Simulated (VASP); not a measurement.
# YTe (P1) in VASP: relaxation of the atoms with PBEsol

Aim: the relaxation of the atoms of YTe with PBEsol.

All numbers are computed with VASP 6.6.1; they aren't measurements. Logs are shortened: lines on timing, memory, paths and dates and some standing lists are left out, and cuts for length are marked.

## (1) The cell of the first run

The typed cell holds 2 atoms: a = 4.299 Å, b = 4.299 Å, c = 4.299 Å, α = 60.00°, β = 60.00°, γ = 60.00°.

## (2) Relaxation of the atoms, PBEsol

INCAR reads:

```
SYSTEM = YTe
  ALGO = Normal
  EDIFF = 1E-6
  EDIFFG = -0.02
  ENCUT = 520
  GGA = PS
  IBRION = 2
  ISIF = 2
  ISMEAR = 1
  LASPH = .TRUE.
  LCHARG = .FALSE.
  LREAL = .FALSE.
  LWAVE = .FALSE.
  NELM = 60
  NSW = 80
  PREC = Accurate
  SIGMA = 0.05
```

KPOINTS reads:

```
k-points
0
G
  5 5 5
  0 0 0
```

POSCAR reads:

```
YTe
1.0
    0.0000000000      3.0400000000      3.0400000000
    3.0400000000      0.0000000000      3.0400000000
    3.0400000000      3.0400000000      0.0000000000
Y Te
1 1
Direct
    0.4685156627      0.4929684575      0.5130472111
   -0.0144239445     -0.0171918091      0.0057381959
```

Potentials or basis: VASP PAW PBE potentials, release 64 (Y_sv, Te).

Run with:

```
$ cat potpaw_PBE.64/Y_sv/POTCAR potpaw_PBE.64/Te/POTCAR > POTCAR
$ mpirun -np 1 vasp_std > vasp.out
```

OUTCAR:

```text
SYSTEM = YTe
   EDIFF = 1E-6
   EDIFFG = -0.02
   ENCUT = 520
   GGA = PS
   IBRION = 2
   ISIF = 2
   ISMEAR = 1
   LASPH = .TRUE.
   LREAL = .FALSE.
   NELM = 60
   NSW = 80
   PREC = Accurate

 ion  position               nearest neighbor table
   1  0.469  0.493  0.513-   2 2.99   2 3.01   2 3.02   2 3.06   2 3.07   2 3.09
   2  0.986  0.983  0.006-   1 2.99   1 3.01   1 3.02   1 3.06   1 3.07   1 3.09

  LATTYP: Found a face centered cubic cell.
 ALAT       =     6.0800000000

  Lattice vectors:

 A1 = (   0.0000000000,   3.0400000000,   3.0400000000)
 A2 = (   3.0400000000,   0.0000000000,   3.0400000000)
 A3 = (   3.0400000000,   3.0400000000,   0.0000000000)

Analysis of symmetry for initial positions (statically):
=====================================================================
 Subroutine PRICEL returns:
 Original cell was already a primitive cell.

 Routine SETGRP: Setting up the symmetry group for a
 face centered cubic supercell.

 Subroutine GETGRP returns: Found  1 space group operations
 (whereof  1 operations were pure point group operations)
 out of a pool of 48 trial point group operations.

The static configuration has the point symmetry C_1 .

Analysis of symmetry for dynamics (positions and initial velocities):
=====================================================================
 Subroutine PRICEL returns:
 Original cell was already a primitive cell.

 Routine SETGRP: Setting up the symmetry group for a
 face centered cubic supercell.

 Subroutine GETGRP returns: Found  1 space group operations
 (whereof  1 operations were pure point group operations)
 out of a pool of 48 trial point group operations.

The dynamic configuration has the point symmetry C_1 .

 Subroutine INISYM returns: Found  1 space group operations
 (whereof  1 operations are pure point group operations),
 and found     1 'primitive' translations

----------------------------------------------------------------------------------------

                                     Primitive cell

  volume of cell :      56.1889

  direct lattice vectors                    reciprocal lattice vectors
     0.000000000  3.040000000  3.040000000    -0.164473684  0.164473684  0.164473684
     3.040000000  0.000000000  3.040000000     0.164473684 -0.164473684  0.164473684
     3.040000000  3.040000000  0.000000000     0.164473684  0.164473684 -0.164473684

  length of vectors
     4.299209230  4.299209230  4.299209230     0.284876778  0.284876778  0.284876778

  position of ions in fractional coordinates (direct lattice)
     0.468515663  0.492968457  0.513047211
     0.985576055  0.982808191  0.005738196

  ion indices of the primitive-cell ions
   primitive index   ion index
                 1           1
                 2           2

----------------------------------------------------------------------------------------

 KPOINTS: k-points

Automatic generation of k-mesh.
 Grid dimensions read from file:
 generate k-points for:    5    5    5

 Generating k-lattice:

  Cartesian coordinates                     Fractional coordinates (reciprocal lattice)
    -0.032894737  0.032894737  0.032894737     0.200000000  0.000000000  0.000000000
     0.032894737 -0.032894737  0.032894737     0.000000000  0.200000000  0.000000000
     0.032894737  0.032894737 -0.032894737     0.000000000  0.000000000  0.200000000

  Length of vectors
     0.056975356  0.056975356  0.056975356

  Shift w.r.t. Gamma in fractional coordinates (k-lattice)
     0.000000000  0.000000000  0.000000000

 Subroutine IBZKPT returns following result:
 ===========================================

 Found     63 irreducible k-points:

 Following reciprocal coordinates:
            Coordinates               Weight
  0.000000  0.000000  0.000000      1.000000
  0.200000  0.000000  0.000000      2.000000
  0.000000  0.200000  0.000000      2.000000
  0.000000  0.000000  0.200000      2.000000
  0.200000  0.200000  0.200000      2.000000
  0.400000  0.000000  0.000000      2.000000
[... 16 lines left out ...]
  0.200000  0.400000  0.400000      2.000000
  0.400000  0.000000  0.200000      2.000000
 [... further k-points ...]
   k-points           NKPTS =     63   k-points in BZ     NKDIM =     63   number of bands    NBANDS=     12
   number of dos      NEDOS =    301   number of ions     NIONS =      2
   total plane-waves  NPLWV =  32768
   dimension x,y,z NGX =    32 NGY =   32 NGZ =   32
   dimension x,y,z NGXF=    64 NGYF=   64 NGZF=   64
   ions per type =               1   1
   NGX,Y,Z   is equivalent  to a cutoff of  12.37, 12.37, 12.37 a.u.
   NGXF,Y,Z  is equivalent  to a cutoff of  24.75, 24.75, 24.75 a.u.
 SYSTEM =  YTe
   PREC   = accura    normal or accurate (medium, high low for compatibility)
   ISTART =      0    job   : 0-new  1-cont  2-samecut
   ICHARG =      2    charge: 1-file 2-atom 10-const
   ISPIN  =      1    spin polarized calculation?
   LNONCOLLINEAR =      F non collinear calculations
   LSORBIT =      F    spin-orbit coupling
   LASPH  =      T    aspherical Exc in radial PAW
   ENCUT  =  520.0 eV  38.22 Ry    6.18 a.u.   7.99  7.99  7.99*2*pi/ulx,y,z
   NELM   =     60;   NELMIN=  2; NELMDL= -5     # of ELM steps
   EDIFF  = 0.1E-05   stopping-criterion for ELM
   LREAL  =      F    real-space projection
   EDIFFG = -.2E-01   stopping-criterion for IOM
   NSW    =     80    number of steps for IOM
   IBRION =      2    ionic relax: 0-MD 1-quasi-New 2-CG
   NFREE  =      1    steps in history (QN), initial steepest desc. (CG)
   ISIF   =      2    stress and relaxation
   ISYM   =      2    0-nonsym 1-usesym 2-fastsym
   POTIM  = 0.5000    time-step for ionic-motion
   TEBEG  =    0.0;   TEEND  =   0.0 temperature during run
   PSTRESS=    0.0 pullay stress
   NELECT =      17.0000    total number of electrons
   NUPDOWN=      -1.0000    fix difference up-down
   EMIN   =  10.00;   EMAX   =-10.00  energy-range for DOS
   EFERMI =   0.00;   METHOD = LEGACY
   ISMEAR =     1;   SIGMA  =   0.05  broadening in eV -4-tet -1-fermi 0-gaus
   EFERMI_NEDOS =   21; number of points for ismear=-14 and -15
   IALGO  =     38    algorithm
   IMIX   =      4    mixing-type and parameters
     AMIX     =   0.40;   BMIX     =  1.00
     AMIX_MAG =   1.60;   BMIX_MAG =  1.00
  volume/ion in A,a.u.               =      28.09       189.59
  Fermi-wavevector in a.u.,A,eV,Ry     =   1.099025  2.076856 16.433877  1.207856
  Thomas-Fermi vector in A             =   2.235412
   LORBIT       =      0    0 simple, 1 ext, 2 COOP (PROOUT), +10 PAW based schemes
   GGA     = PS    functional components
   LHFCALC =     F    Hartree Fock is set to
   AEXX    =    0.0000 exact exchange contribution
   IVDW    =     0    specifies the selected vdW correction
   LEPSILON=     F    determine dielectric tensor
   LRPA    =     F    only Hartree local field effects (RPA)
 conjugate gradient relaxation of ions
 non-spin polarized calculation
 Methfessel and Paxton  Order N= 1 SIGMA  =   0.05
  energy-cutoff  :      520.00
  volume of cell :       56.19
 maximum number of plane-waves:      1524
   NGX = 15   NGY = 15   NGZ = 15

--------------------------------------- Ionic step        1  -------------------------------------------

 number of electron      17.0000000 magnetization

 Free energy of the ion-electron system (eV)
  ---------------------------------------------------
  ext. energy  EPLUGINS =         0.00000000
  ---------------------------------------------------
  free energy    TOTEN  =       -13.08672489 eV

  energy without entropy =      -13.08604923  energy(sigma->0) =      -13.08649967

------------------------ aborting loop because EDIFF is reached ----------------------------------------

  FORCE on cell =-STRESS in cart. coord.  units (eV):
  Direction    XX          YY          ZZ          XY          YZ          ZX
  --------------------------------------------------------------------------------------
  -------------------------------------------------------------------------------------
  Total        0.1017394      0.1034435      0.1053649     -0.0005963      0.0004276     -0.0005072
  in kB        2.9010083      2.9495983      3.0043854     -0.0170033      0.0121940     -0.0144617
  external PRESSURE =       2.9516640 kB  Pullay stress =       0.0000000 kB
[... 57 lines left out ...]
  energy  without entropy=      -13.0963888691  energy(sigma->0) =      -13.09683083

--------------------------------------- Ionic step        3  -------------------------------------------

 number of electron      16.9999999 magnetization

 Free energy of the ion-electron system (eV)
  ---------------------------------------------------
  ext. energy  EPLUGINS =         0.00000000
  ---------------------------------------------------
  free energy    TOTEN  =       -13.09924110 eV

  energy without entropy =      -13.09858565  energy(sigma->0) =      -13.09902262

 E-fermi :   7.0898     XC(G=0): -10.0764

 val. band max:        7.0203268497   @ k =   0.2000   0.2000   0.2000
 cond. band min:       7.1141300643   @ k =   0.2000   0.4000  -0.2000
 fundamental gap:      0.0938032146
 Fermi energy:         7.0897744923

 k-point     1 :       0.0000    0.0000    0.0000
  band No.  band energies     occupation
      1     -36.7319      2.00000
      2     -16.7505      2.00000
      3     -16.7505      2.00000
      4     -16.7505      2.00000
      5      -6.3498      2.00000
      6       4.7641      2.00000
      7       4.7641      2.00000
      8       4.7641      2.00000
      9       6.6528      2.00000
     10       6.6528      2.00000
     11       6.6529      2.00000
     12       7.2749     -0.00000
[... 331 lines left out ...]
 k-point    24 :       0.4000    0.0000    0.2000
  band No.  band energies     occupation
      1     -36.7251      2.00000
      2     -16.8531      2.00000
      3     -16.7753      2.00000
      4     -16.7728      2.00000
      5      -5.4939      2.00000
      6       1.4550      2.00000
      7       2.9169      2.00000
      8       3.3321      2.00000
      9       6.3975      2.00000
     10       8.5184      0.00000
     11       8.8421      0.00000
     12       9.4517      0.00000

 [... further k-points ...]
[... 5 lines left out ...]
  --------------------------------------------------------------------------------------
  -------------------------------------------------------------------------------------
  Total        0.0604291      0.0608072      0.0609089      0.0000474     -0.0000085      0.0000042
  in kB        1.7230806      1.7338633      1.7367620      0.0013515     -0.0002420      0.0001203
  external PRESSURE =       1.7312353 kB  Pullay stress =       0.0000000 kB
[... 17 lines left out ...]
  FREE ENERGIE OF THE ION-ELECTRON SYSTEM (eV)
  ---------------------------------------------------
  free  energy   TOTEN  =       -13.0992410999 eV

  energy  without entropy=      -13.0985856511  energy(sigma->0) =      -13.09902262

 reached required accuracy - stopping structural energy minimisation
```

It took 57 s on 1 thread of Intel Xeon Platinum 8488C (Sapphire Rapids), shared host; peak memory 0.23 GiB.

What came out:

| Property | Result |
| --- | --- |
| Free energy | -13.0992 eV |
| Energy gained by relaxing | 6.3 meV/atom |
| Ionic steps | 3 |
| Pressure after relaxing | 0.2 GPa |
| Largest force after relaxing | 0.003 eV/Å |
| Band gap on the k mesh | zero (an odd number of electrons rules out a gap without spin polarisation) |

Forces in eV/Å, atoms in the order of the input:
```
Y   -0.001 -0.002 -0.002
Te   0.001  0.002  0.002
```

The path:
| step | energy change (eV) | largest force (eV/Å) | pressure (GPa) |
| --- | --- | --- | --- |
| 1 | 0.0000 | 0.3882 | 0.30 |
| 2 | -0.0103 | 0.1629 | 0.19 |
| 3 | -0.0125 | 0.0033 | 0.17 |

Final structure:
```
CELL_PARAMETERS angstrom
0.00000 3.04000 3.04000
3.04000 0.00000 3.04000
3.04000 3.04000 0.00000
ATOMIC_POSITIONS crystal
Y 0.47710 0.48789 0.50941
Te 0.97700 0.98788 0.00938
```

Caveat: the PAW data sets were made with another functional, which shifts forces and pressure a little; spin-orbit coupling is left out, which moves the levels of the heavy elements.
